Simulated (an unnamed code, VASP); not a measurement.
# NiO in two plane-wave programs, part 2 of 2

Aim: how closely do two programs agree when they are given the same cell, functional and k mesh? The structure shown is the end of the unnamed-code relaxation below.

VASP 6.6.1 and the unnamed code.

So far: Set-up; the unnamed code: relaxation, HSE06.

**3. VASP: single point, HSE06**

Level of this step: HSE06, spin-polarised from an antiferromagnetic start; plane waves and PAW (Ni, O) (VASP).

The same cell, functional, mesh and smearing now go to VASP, with its own data sets.

Lines of VASP's logs that name or quote its potential files are left out.

The run reads the wave functions of an earlier VASP run, which isn't shown here.

INCAR

```
SYSTEM = NiO
PREC = Accurate
ENCUT = 520
EDIFF = 1E-06
NELM = 100
ISMEAR = -1
SIGMA = 0.05
LREAL = .FALSE.
ALGO = Normal
LHFCALC = .TRUE.
AEXX = 0.25
GGA = PE
HFSCREEN = 0.208
LASPH = .TRUE.
NBANDS = 24
ISPIN = 2
MAGMOM = 1.68 -1.68 0 0
LMAXMIX = 4
PRECFOCK = Fast
LORBIT = 11
LWAVE = .FALSE.
LCHARG = .FALSE.
KPAR = 16
ISIF = 2
```

POSCAR

```
NiO
1.0
    2.0816034120      2.0816034120      4.1710488496
    4.1710488496      2.0816034120      2.0816034120
    2.0816034120      4.1710488496      2.0816034120
Ni O
2 2
Direct
    0.0000000000      0.0000000000      0.0000000000
    0.5000000000      0.5000000000      0.5000000000
    0.2499999987      0.2499999987      0.2499999987
    0.7500000013      0.7500000013      0.7500000013
```

KPOINTS

```
Automatic mesh
0
Gamma
6 6 6
0 0 0
```

PAW data sets: Ni and O (PBE family, release 64).

The run is started by

```
mpirun -np 16 vasp_std
```

Numbers of over 12 decimals in the logs are rounded to 6 here.

Output:

```text
[banner, memory and clock lines left out]
running   16 mpi-ranks, on    1 nodes
 distrk:  each k-point on    1 cores,   16 groups
 distr:  one band on    1 cores,    1 groups

 POSCAR found type information on POSCAR NiO
 POSCAR found :  2 types and       4 ions
|                                                                             |
|           W    W    AA    RRRRR   N    N  II  N    N   GGGG   !!!           |
|           W    W   A  A   R    R  NN   N  II  NN   N  G    G  !!!           |
|           W    W  A    A  R    R  N N  N  II  N N  N  G       !!!           |
|           W WW W  AAAAAA  RRRRR   N  N N  II  N  N N  G  GGG   !            |
|           WW  WW  A    A  R   R   N   NN  II  N   NN  G    G                |
|           W    W  A    A  R    R  N    N  II  N    N   GGGG   !!!           |
|                                                                             |
|     For optimal performance we recommend to set                             |
|       NCORE = 2 up to number-of-cores-per-socket                            |
|     NCORE specifies how many cores store one orbital (NPAR=cpu/NCORE).      |
|     This setting can greatly improve the performance of VASP for DFT.       |
|     The default, NCORE=1 might be grossly inefficient on modern             |
|     multi-core architectures or massively parallel machines. Do your        |
|     Unfortunately you need to use the default for GW and RPA                |
|     calculations (for HF NCORE is supported but not extensively tested      |
|     yet).                                                                   |
|                                                                             |

 LDA part: xc-table for (Slater+PW92), standard interpolation
 found WAVECAR, reading the header
 POSCAR, INCAR and KPOINTS ok, starting setup
 FFT: planning ... GRIDC
 FFT: planning ... GRID_SOFT
 FFT: planning ... GRID
 reading WAVECAR
 the WAVECAR file was read successfully
 initial charge from wavefunction
 entering main loop
       N       E                     dE             d eps       ncg     rms          rms(c)
DAV:   1    -0.324753783416E+02   -0.32475E+02   -0.76491E-01  4352   0.368E+01    0.525E+00
DAV:   2    -0.327560716118E+02   -0.28069E+00   -0.79329E-01  4624   0.201E+01    0.460E+00
DAV:   3    -0.327849324421E+02   -0.28861E-01   -0.20116E-01  3752   0.473E+00    0.285E+00
DAV:   4    -0.327846639831E+02    0.26846E-03   -0.11320E-02  3168   0.208E+00    0.170E+00
DAV:   5    -0.327833802544E+02    0.12837E-02   -0.26055E-03  4024   0.776E-01    0.935E-01
DAV:   6    -0.327830630683E+02    0.31719E-03   -0.50057E-04  3712   0.679E-01    0.607E-01
DAV:   7    -0.327829064444E+02    0.15662E-03   -0.12199E-04  4344   0.219E-01    0.349E-01
DAV:   8    -0.327828719805E+02    0.34464E-04   -0.51577E-05  3520   0.118E-01    0.204E-01
DAV:   9    -0.327828564733E+02    0.15507E-04   -0.19582E-05  3632   0.899E-02    0.112E-01
DAV:  10    -0.327828529220E+02    0.35513E-05   -0.36042E-06  2984   0.407E-02    0.676E-02
DAV:  11    -0.327828516533E+02    0.12686E-05   -0.16722E-06  1944   0.209E-02    0.387E-02
DAV:  12    -0.327828513208E+02    0.33250E-06   -0.68693E-07  1656   0.144E-02
   1 F= -.32782851E+02 E0= -.32782851E+02  d E =-.464907E-10  mag=     0.0000
```

Hardware: 16 MPI ranks of Intel Xeon Platinum 8488C (Sapphire Rapids), shared host.

Parts of OUTCAR (step 3):

```text
ion  position               nearest neighbor table
   1  0.000  0.000  0.000-   4 2.09   4 2.09   4 2.09   3 2.09   3 2.09   3 2.09   2 2.95   2 2.95
                             2 2.95   2 2.95   2 2.95   2 2.95
   2  0.500  0.500  0.500-   3 2.09   4 2.09   3 2.09   4 2.09   3 2.09   4 2.09   1 2.95   1 2.95
                             1 2.95   1 2.95   1 2.95   1 2.95
   3  0.250  0.250  0.250-   2 2.09   2 2.09   2 2.09   1 2.09   1 2.09   1 2.09
   4  0.750  0.750  0.750-   2 2.09   2 2.09   2 2.09   1 2.09   1 2.09   1 2.09

  LATTYP: Found a trigonal (rhomboedric) cell.
 ALAT       =     5.1052712010
 COS(alpha) =     0.8324962885

 Subroutine GETGRP returns: Found 12 space group operations
 (whereof 12 operations were pure point group operations)

The static configuration has the point symmetry D_3d.

 Found     32 irreducible k-points:

   k-points           NKPTS =     32   k-points in BZ     NKDIM =    216   number of bands    NBANDS=     24

   dimension x,y,z NGX =    40 NGY =   40 NGZ =   40
   dimension x,y,z NGXF=    80 NGYF=   80 NGZF=   80

   ENCUT  =  520.0 eV  38.22 Ry    6.18 a.u.   9.49  9.49  9.49*2*pi/ulx,y,z

   NELECT =      32.0000    total number of electrons

 k-points in reciprocal lattice and weights: Automatic mesh
   0.00000000  0.00000000  0.00000000       0.005
   0.16666667  0.00000000  0.00000000       0.028
   0.33333333  0.00000000  0.00000000       0.028
   0.50000000  0.00000000  0.00000000       0.014
   0.16666667  0.16666667  0.00000000       0.028
   0.33333333  0.16666667  0.00000000       0.056
   0.50000000  0.16666667  0.00000000       0.056
  -0.33333333  0.16666667  0.00000000       0.056
  -0.16666667  0.16666667  0.00000000       0.028
[...]
-0.33333333  0.50000000  0.33333333       0.028
   0.50000000  0.50000000  0.50000000       0.005

  exchange ACFDT corr.  =         0.00000000  see jH, gK, PRB 81, 115126

 average (electrostatic) potential at core
       1 -77.7976       2 -77.7976       3 -61.4099       4 -61.4099

 E-fermi :   6.7585

 spin component 1
 k-point     1 :       0.0000    0.0000    0.0000
  band No.  band energies     occupation
    ...
     12       4.3535      1.00000
     13       4.3727      1.00000
     14       4.6453      1.00000
     15       4.9419      1.00000
     16       4.9420      1.00000
     17      10.2688      0.00000
     18      11.1259      0.00000
     19      11.1259      0.00000
     20      14.1533      0.00000
     21      19.5660      0.00000
    ...

 k-point     2 :       0.1667    0.0000    0.0000
  band No.  band energies     occupation
    ...
     12       4.0475      1.00000
     13       4.4306      1.00000
     14       4.7387      1.00000
     15       5.1841      1.00000
     16       5.1896      1.00000
     17      10.6102      0.00000
     18      11.0680      0.00000
     19      12.0875      0.00000
     20      15.7807      0.00000
     21      19.0903      0.00000
    ...

 k-point     3 :       0.3333    0.0000    0.0000
  band No.  band energies     occupation
    ...
     12       4.2112      1.00000
     13       4.2457      1.00000
     14       4.5889      1.00000
     15       4.9435      1.00000
     16       5.3164      1.00000
     17      10.7740      0.00000
     18      10.9976      0.00000
     19      14.8213      0.00000
     20      17.5995      0.00000
     21      18.4441      0.00000
    ...

 k-point     4 :       0.5000    0.0000    0.0000
  band No.  band energies     occupation
    ...
     12       4.0590      1.00000
     13       4.6302      1.00000
     14       4.6586      1.00000
     15       4.8140      1.00000
     16       5.1623      1.00000
     17      10.9774      0.00000
     18      11.0585      0.00000
     19      16.3953      0.00000
     20      16.6365      0.00000
     21      18.7683      0.00000
    ...

 k-point     5 :       0.1667    0.1667    0.0000
  band No.  band energies     occupation
    ...
     12       4.0290      1.00000
     13       4.3343      1.00000
     14       4.5876      1.00000
     15       5.3175      1.00000
     16       5.5307      1.00000
     17      10.8704      0.00000
     18      10.9343      0.00000
     19      11.9456      0.00000
     20      15.7526      0.00000
     21      19.0495      0.00000
    ...

 k-point     6 :       0.3333    0.1667    0.0000
  band No.  band energies     occupation
    ...
     12       4.0131      1.00000
     13       4.3621      1.00000
     14       4.6219      1.00000
     15       5.1101      1.00000
     16       5.2158      1.00000
     17      10.6639      0.00000
     18      11.0611      0.00000
     19      14.1697      0.00000
     20      17.3282      0.00000
     21      18.7923      0.00000
    ...

  Total        0.0780189      0.0780189      0.0780189     -0.0040284     -0.0040284     -0.0040284
  in kB        3.4354312      3.4354312      3.4354312     -0.1773840     -0.1773840     -0.1773840
  external PRESSURE =       3.4354312 kB  Pullay stress =       0.0000000 kB

  energy-cutoff  :      520.00
  volume of cell :       36.39
      direct lattice vectors                 reciprocal lattice vectors
     2.081603412  2.081603412  4.171048850    -0.119536390 -0.119536390  0.359059500
     4.171048850  2.081603412  2.081603412     0.359059500 -0.119536390 -0.119536390
     2.081603412  4.171048850  2.081603412    -0.119536390  0.359059500 -0.119536390

 POSITION                                       TOTAL-FORCE (eV/Angst)
 -----------------------------------------------------------------------------------
      0.00000      0.00000      0.00000         0.000000     -0.000000      0.000000
      4.16713      4.16713      4.16713        -0.000000     -0.000000      0.000000
      2.08356      2.08356      2.08356         0.000000      0.000000     -0.000000
      6.25069      6.25069      6.25069         0.000000      0.000000     -0.000000
 -----------------------------------------------------------------------------------
    total drift:                               -0.000005      0.000002      0.000001

  FREE ENERGIE OF THE ION-ELECTRON SYSTEM (eV)
  ---------------------------------------------------
  free  energy   TOTEN  =       -32.7828513208 eV

  energy  without entropy=      -32.7828513208  energy(sigma->0) =      -32.78285132

 total charge
# of ion       s       p       d       tot
------------------------------------------
    1        0.329   0.423   8.160   8.912
    2        0.329   0.423   8.160   8.912
    3        1.553   3.503   0.000   5.056
    4        1.553   3.503   0.000   5.056
--------------------------------------------------
tot          3.764   7.853  16.320  27.937

 magnetization (x)
# of ion       s       p       d       tot
------------------------------------------
    1       -0.010  -0.015   1.683   1.659
    2        0.010   0.015  -1.683  -1.659
    3        0.000   0.000   0.000   0.000
    4        0.000   0.000   0.000   0.000
--------------------------------------------------
tot          0.000  -0.000   0.000  -0.000

[... 2 further parts left out ...]
```

The run ends at a pressure of 0.34 GPa.

**4. Differences**

Known differences besides the potentials themselves: exact exchange at q = 0 is treated differently, which shows on coarse meshes; VASP keeps PBE cores, the unnamed code makes them for the functional; the data sets hold 48 valence electrons in the unnamed code (on its default PAW (the set named soft_2) files) and 32 in VASP; the cutoff is 420 eV in the unnamed code and 520 eV in VASP; the unnamed code's pressure holds a Pulay correction, VASP's none; VASP takes a coarser grid for exact exchange (PRECFOCK = Fast); site moments are counted in spheres of each program's own size. Total energies have different zeros and are not compared.

Compared:

```
              quantity  unnamed  VASP  difference
        pressure (GPa)    0.01   0.34       -0.33
gap on the k mesh (eV)   4.510  4.547      -0.037
    moment on Ni1 (μB)    1.68   1.66       +0.02
    moment on Ni2 (μB)   -1.68  -1.66       -0.02
```

A gap on the mesh is an upper bound, since the band edges may lie between its points.

**5. What came out**

* difference in gap on the k mesh (single point, HSE06): -0.037 eV

In words: The difference in gap on the k mesh is -0.037 eV (single point, HSE06), within the 0.08 eV picked in this series as the mark of a large difference. The data sets hold unlike numbers of valence electrons (48 in the unnamed code and 32 in VASP), so part of the differences may come from the potentials. 1 further pair of this series is not shown here. Such differences can come from data sets, numerical settings and the points named under the comparisons, not from the functional's error against experiment.

[Lines on the potential files, build, host, timing and source positions are cut from VASP's logs without a mark.]

[Logs are printed without paths, hosts, clocks, repeated set-up lines and the standing remarks that a program may print on its own settings, such as how far it seeks lower states.]

[Hosts, paths, dates, database ids (printed as entryN), source tags and the programs' standing remarks are cut or masked in the printed files.]

[VASP runs that did not converge can be left out without a line of their own.]
